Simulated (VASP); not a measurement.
A run of VASP 6.6.1 is set up as follows.

File INCAR:

```
SYSTEM = CrCuSe2
ALGO = Normal
EDIFF = 1E-7
ENCUT = 520
GGA = PE
ISIF = 2
ISMEAR = -1
ISPIN = 2
LASPH = .TRUE.
LCHARG = .FALSE.
LMAXMIX = 4
LORBIT = 11
LREAL = .FALSE.
LWAVE = .FALSE.
MAGMOM = 0 0 0.6 3
NBANDS = 30
NELM = 100
PREC = Accurate
SIGMA = 0.05
```

File KPOINTS:

```
k-points
0
G
  9 9 9
  0 0 0
```

Contents of POSCAR:

```
CrCuSe2
1.0
    1.8380000000      1.0611697948      6.4566666667
   -1.8380000000      1.0611697948      6.4566666667
    0.0000000000     -2.1223395895      6.4566666667
Se Cu Cr
2 1 1
Direct
    0.2610000000      0.2610000000      0.2610000000
    0.7390000000      0.7390000000      0.7390000000
    0.8560000000      0.8560000000      0.8560000000
    0.0000000000      0.0000000000      0.0000000000
```

Potentials or basis: VASP PAW PBE potentials, release 64 (Se, Cu, Cr_pv).

The run is started by

```bash
$ cat potpaw_PBE.64/Se/POTCAR potpaw_PBE.64/Cu/POTCAR potpaw_PBE.64/Cr_pv/POTCAR > POTCAR
$ mpirun -np 1 vasp_std > vasp.out
```

Problem. Predict the site moments.

Solution. Se -0.04, -0.09; Cu -0.00; Cr +2.94 μB.

Problem. Predict the net moment.

Solution. 3.00 μB per cell.

Problem. Estimate the pressure.

Solution. 2.0 GPa.

Problem. Predict the band gap on the k mesh.

Solution. 0.14 eV, indirect (least direct gap 0.54 eV).

Forces in eV/Å, atoms in the order of the input:
```
Se   0.000  0.000 -0.550
Se   0.000  0.000 -0.808
Cu   0.000  0.000  0.562
Cr   0.000  0.000  0.796
```

Caveat: an odd mesh through Γ misses points on the zone boundary, where band edges often lie; only a ferromagnetic start was run, and an antiferromagnetic order may lie lower in energy.

The PBE single point behind this (4 atoms in its input) took 18 min (wall time) on one MPI rank of Intel Xeon Platinum 8488C (Sapphire Rapids). The host was shared with other jobs, which can slow a run.
